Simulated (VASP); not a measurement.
# RbCl: energy at zero smearing against volume scale, fitted and tested on a withheld row

The database entry behind the starting cell differs from later determinations by our own check (about 0.5 % short), so it need not match the best structure at ambient conditions.

System: RbCl, 1 Rb and 1 Cl in the cell, space group Fm-3m. From the study “RbCl: thermal expansion”.

Method: PBEsol; plane waves and PAW (Rb_sv, Cl) (VASP 6.6.1). Settings shared by all rows: PAW datasets (Rb_sv, Cl), PAW release PBE 64, 9×9×9 k-mesh, ENCUT 400 eV, ISMEAR 0, SIGMA 0.05 eV. Phonon-phonon terms beyond the change with volume are left out, and the supercell is small, so the curves are least sure at high temperature.

The table, with one value held back:

| volume scale | energy at zero smearing (eV) |
| --- | --- |
| 0.98 | -6.89385 |
| 1 | -6.89551 |
| 1.02 | -6.89428 |
| 1.04 | -6.89048 |
| 1.06 | ? |
| 1.08 | -6.87632 |

Q: What energy at zero smearing should the row at volume scale = 1.06 hold? Fit a suitable law to the other rows.

**Law.** Energy against volume follows the Birch–Murnaghan form, which is a polynomial in the Eulerian strain: second order (which fixes B′ at 4), a parabola in t = (V/1.04)^(−2/3) − 1. In symbols, E = c0 + c1 t + c2 t², with energy at zero smearing in eV.

**Fit.** Least squares on 5 rows gives c0 = -6.89052, c1 = -0.385656 and c2 = 7.48952.

| volume scale | t | computed | fit | computed − fit |
| --- | --- | --- | --- | --- |
| 0.98 | 0.040411 | -6.89385 | -6.893874 | 0.000024 |
| 1 | 0.026492 | -6.89551 | -6.895480 | -0.000030 |
| 1.02 | 0.01303 | -6.89428 | -6.894273 | -0.000007 |
| 1.04 | 0 | -6.89048 | -6.890520 | 0.000040 |
| 1.08 | -0.024846 | -6.87632 | -6.876314 | -0.000006 |

The slope vanishes at t = 0.02575, so the minimum lies at V = 1.04 × (1 + t)^(−3/2) = 1.001.

**Prediction.** At volume scale = 1.06, t = -0.012619, so the law predicts -6.884461 eV. The computed value is -6.88439 eV, 0.000071 above the prediction. The row lies between fitted rows, so this is an interpolation. The miss is 2.8 times the rms residual of the fit, 0.000025.

Wall times in the study that this comes from, which may hold more runs than are used here (VASP, cell relaxation, PBEsol, RbCl, 2 atoms, k-mesh 9×9×9, cutoff 400 eV): 6 runs, 3.2 to 4 s each, on 12 MPI ranks of Intel Xeon 6975P-C (Granite Rapids), shared host.

[Hosts, paths, dates, database ids (printed as entryN), source tags and the programs' standing remarks are cut or masked in the printed files.]

[In band tables of VASP the shares of atoms and orbitals are scaled to a sum of 1 inside the atoms' spheres.]
